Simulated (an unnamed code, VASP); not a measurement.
# TePb in two plane-wave programs, part 2 of 2

Aim: how closely do two programs agree when they are given the same cell, functional and k mesh? The cell is taken from a series of runs on this material, whose earlier steps may have relaxed, scaled, displaced or heated it; both programs get it as it stands.

VASP 6.6.1 and the unnamed code.

So far: The structure; VASP: zone-centre phonons, PBE.

## Step 3: unnamed code: zone-centre phonons, PBE

Level of this step: the unnamed code beside VASP: Kohn-Sham DFT, plane waves, PBE (unnamed code).

The unnamed code runs on its PAW soft_1 files.

The same cell, functional and mesh now go to the unnamed code, which takes its cutoff from its data sets.

Input file input.yaml:

```yaml
crystal:
  lattice:
    - [-0.0262821518, 3.2781449689, 3.2854478274]
    - [3.2781449689, -0.0262821518, 3.2854478274]
    - [3.2518628171, 3.2518628171, 0.0]
  atoms:
    - { symbol: Te, position: [0.5, 0.5, 0.5] }
    - { symbol: Pb, position: [0.0, 0.0, 0.0] }
kpoints:
  mp_grid: { grid: [16, 16, 16] }
hamiltonian:
  xc: pbe
  pseudopotentials: { kind: paw, paw: { folder: soft_1 } }
scf:
  occupations: { method: fixed }
output:
  eigenvalues: true
phonons:
  method: dfpt
```

On the command line:

```bash
dft run input.yaml --threads 4 --pin off --max-ram 10240MiB --backend cpu --events-out ev --progress --plain --runs-dir out
```

Numbers of over 12 decimals in the logs are rounded to 6 here.

The program printed:

```text
zone centre: on kpoints.mp_grid the ground state, and the responses unless they are solved on pairs of k-points, stand on 1098 of the mesh's 4096 k-points, reduced under 4 symmetry operations, with k and −k counted as one. Each operation leaves every solved displacement unchanged or reverses it
Engine: dft, aarch64-unknown-linux-gnu
Pseudopotentials: kind: paw
Pseudopotential: Te, paw, valence charge 16, recommended cutoff 420 eV (normal), soft_1/Te.paw
Pseudopotential: Pb, paw, valence charge 14, recommended cutoff 420 eV (normal), soft_1/Pb.paw
Functional definition: PBE
  parameter kappa = 0.804
  parameter beta = 0.066725
  exchange = pbe_x(kappa = kappa, mu = beta*pi^2/3)
  correlation = pbe_c(beta = beta)
Crystal: 2 atoms, lattice volume = 70.608 Å³
Basis set: ecut = 420 eV, 1395 PW (Γ), exchange–correlation on 64×64×64 points (8 copies of the dense FFT grid, shifted against one another)
Bands: 19, of which v1, the nominal top of the filled ones, is band 15 counted from 1 (14 counted from 0)
Symmetry: 8 space group operations
k-points: 1098 of 4096 (irreducible under 4 space group operations)
Non-local potential: Te, projectors of the file, l = 0: 2, l = 1: 2, l = 2: 2, l = 3: 1
Non-local potential: Pb, projectors of the file, l = 0: 2, l = 1: 2, l = 2: 2, l = 3: 1
PAW form: soft (Blöchl's): semilocal exchange-correlation on the pseudo side does not see the compensation charge
PAW one-centre angular grid: Te, 590 points (default); XC on 64 Gauss nodes
PAW one-centre angular grid: Pb, 590 points (default); XC on 64 Gauss nodes
Initial density: superposition of atomic densities (chi_scale 0.1, normalization cell, long waves kept (reshape's long-wave potential 0.00 eV rms))
Initial wavefunctions: pseudopotential atomic-orbital guess
Functional: x = pbe(κ = 0.804, μ = 0.219515), c = pbe(β = 0.066725)
SCF iter   1: F=—  HF=-18890.139829 eV  |F-HF|=—  |Δ(HF+E_count)|=         —  Δρ=2.59e-2  dr2=1.39e0  ethr=3.10e-3  ⟨swp⟩=5.0  Hψ=90234  notcnv=0  defer=1993
preconditioner: auto → none  [insulator: Δε(μ)=1.064 eV  Ē_g=14.102 eV  n_scr=14 (ndim 8)  ℏωp=19.8 eV  f_vac=0.001  ε∞_Penn≈3.0]
SCF iter   2: F=—  HF=-18889.739413 eV  |F-HF|=—  |Δ(HF+E_count)|=   4.00e-1  Δρ=9.63e-3  dr2=1.21e-1  ethr=3.10e-3  ⟨swp⟩=4.0  Hψ=50341  notcnv=0  defer=1519
SCF iter   3: F=—  HF=-18889.698711 eV  |F-HF|=—  |Δ(HF+E_count)|=   4.07e-2  Δρ=3.65e-3  dr2=8.05e-3  ethr=4.02e-4  ⟨swp⟩=4.0  Hψ=50680  notcnv=0  defer=2162
SCF iter   4: F=—  HF=-18889.699621 eV  |F-HF|=—  |Δ(HF+E_count)|=   9.09e-4  Δρ=5.77e-4  dr2=1.98e-4  ethr=2.68e-5  ⟨swp⟩=3.0  Hψ=38643  notcnv=0  defer=2190
SCF iter   5: F=—  HF=-18889.699678 eV  |F-HF|=—  |Δ(HF+E_count)|=   5.70e-5  Δρ=7.16e-5  dr2=5.57e-6  ethr=6.61e-7  ⟨swp⟩=2.0  Hψ=26669  notcnv=0  defer=2192
SCF iter   6: F=—  HF=-18889.699679 eV  |F-HF|=—  |Δ(HF+E_count)|=   1.51e-6  Δρ=8.97e-6  dr2=4.92e-8  ethr=1.86e-8  ⟨swp⟩=2.0  Hψ=31971  notcnv=0  defer=1645
SCF iter   7: F=—  HF=-18889.699679 eV  |F-HF|=—  |Δ(HF+E_count)|=   2.76e-7  Δρ=3.67e-6  dr2=9.09e-9  ethr=1.64e-10  ⟨swp⟩=2.0  Hψ=36466  notcnv=0  defer=1300
SCF iter   8: F=—  HF=-18889.699679 eV  |F-HF|=—  |Δ(HF+E_count)|=   3.95e-9  Δρ=5.91e-7  dr2=2.26e-10  ethr=3.03e-11  ⟨swp⟩=2.0  Hψ=37332  notcnv=0  defer=1300
SCF iter   9: F=-18889.699679 eV  HF=-18889.699679 eV  |F-HF|=2.18e-11  |Δ(HF+E_count)|=  2.18e-11  Δρ=1.99e-7  dr2=2.42e-11  ethr=1.00e-12  ⟨swp⟩=10.5  Hψ=151227  notcnv=0
SCF 1 converged in 9 iterations: F = -18889.699679 eV  dr2 = 2.42e-11
  greatest PAW one-centre occupation: 0.998 electrons in one spin orbital (limit 2), on the Te atom at site 0 (counted from 0), in its partial waves of l = 2
DFPT response loops at Γ: preconditioner auto → none (the input reference at scf.mixing.eps_inf says where Resta's filter doesn't serve); β = 0.50; Broyden in place of MSR1
SCF converged after 9 iterations
Free energy (F): -18889.699679 eV
Harris-Foulkes:  -18889.699679 eV  (|F-HF|=2.18e-11)
Internal energy: -18889.699679 eV  (E = F + TS)
E sigma→0 (E₀):  -18889.699679 eV
Fermi energy:    8.092945 eV
--- Per-component energies (eV) ---
  E_band       = -331.122783
  E_kinetic    = 463.278871
  E_local      = -2783.647088  (includes V_loc(G=0)·N_el)
  E_nonlocal   = 371.338823
  E_hartree    = 1260.731699
  E_xc         = -328.185696
  E_vxc        = -239.588339  (∫ρ·V_xc dr)
  E_paw        = -15063.315213  (= ΣΔE_a)
  E_vpaw       = -663.968650  (= ΣTr[D̂ρ^β])
  E_aug_tail   = 0.000081  (compensation charges beyond the density's cutoff)
  E_ewald      = -2809.901155
  E_smearing   = -0.000000  (= −TS)
  E_closure    = 0.000000  (closes the sum)
  Σ components = -18889.699679   (vs F -18889.699679, Δ=0.00e0)
--- Band table (eV; the first three rows and the last of 1098) ---
  k-point 0: bands = [... 11 lower, 2.3550, 6.8180, 6.9035, 6.9496, 12.0614, 12.0896, 12.1348, 13.9008]
  k-point 1: bands = [... 11 lower, 2.2582, 6.8281, 6.9210, 6.9904, 11.8495, 11.9112, 11.9674, 13.9515]
  k-point 2: bands = [... 11 lower, 1.9890, 6.8588, 6.9506, 7.1177, 11.3336, 11.5163, 11.5601, 13.8523]
  k-point 1097: bands = [... 11 lower, 0.8509, 3.9256, 5.4556, 5.6036, 11.5667, 13.3593, 13.4148, 14.4939]
--- Phonons (Γ-DFPT): 4 representative perturbations + reference, on 1098 of 4096 k-points (Σ response iterations 12) ---
  k mesh reduced under 4 symmetry operations, with k and −k counted as one. Each operation leaves every solved displacement unchanged or reverses it
  ASR residual: 4.108e-4 → 0.000e0 eV/Å²; symmetrization residual: 1.354e-5 eV/Å²
  ASR residual per site (eV/Å²): 4.11e-4 3.82e-5
  Γ frequencies (cm⁻¹): 0.00 0.00 0.00 24.00 24.94 32.95
  non-analytic LO–TO correction: not included (Born effective charges unavailable; polar crystals: no LO–TO splitting at Γ)
```

Elapsed: 2.1 min, on 4 threads of Arm Neoverse V2, shared host; peak memory 3.7 GiB.

## Step 4: Comparison

Known differences besides the potentials themselves: fixed occupations in the unnamed code, narrow Gaussian smearing in VASP; the data sets hold 30 valence electrons in the unnamed code (on its PAW soft_1 files) and 20 in VASP; the cutoff is 420 eV in the unnamed code and 500 eV in VASP. Total energies have different zeros and are not compared.

The two programs side by side:

```
             quantity  unnamed  VASP  difference
optical mode 1 (cm⁻¹)    24.0  24.1        -0.1
optical mode 2 (cm⁻¹)    24.9  25.2        -0.3
optical mode 3 (cm⁻¹)    33.0  33.4        -0.5
```

Modes are paired by rising frequency, not by their patterns, so a pair may set unlike modes beside each other; they are those without the splitting of longitudinal modes.

## Step 5: Outcome

```json
{
 "r.m.s. difference of the optical zone-centre modes, each program's sorted by frequency (zone-centre phonons, PBE)": "0.32 cm⁻¹"
}
```

The r.m.s. difference of the optical zone-centre modes, each program's sorted by frequency is 0.32 cm⁻¹ (zone-centre phonons, PBE). The data sets hold unlike numbers of valence electrons (30 in the unnamed code and 20 in VASP), so part of the differences may come from the potentials. How closely two codes agree says nothing of how well the functional describes the real material.

[Lines on the potential files, build, host, timing and source positions are cut from VASP's logs without a mark.]

[Logs are printed without paths, hosts, clocks, repeated set-up lines and the standing remarks that a program may print on its own settings, such as how far it seeks lower states.]

[Hosts, paths, dates, database ids (printed as entryN), source tags and the programs' standing remarks are cut or masked in the printed files.]

[VASP runs that did not converge can be left out without a line of their own.]
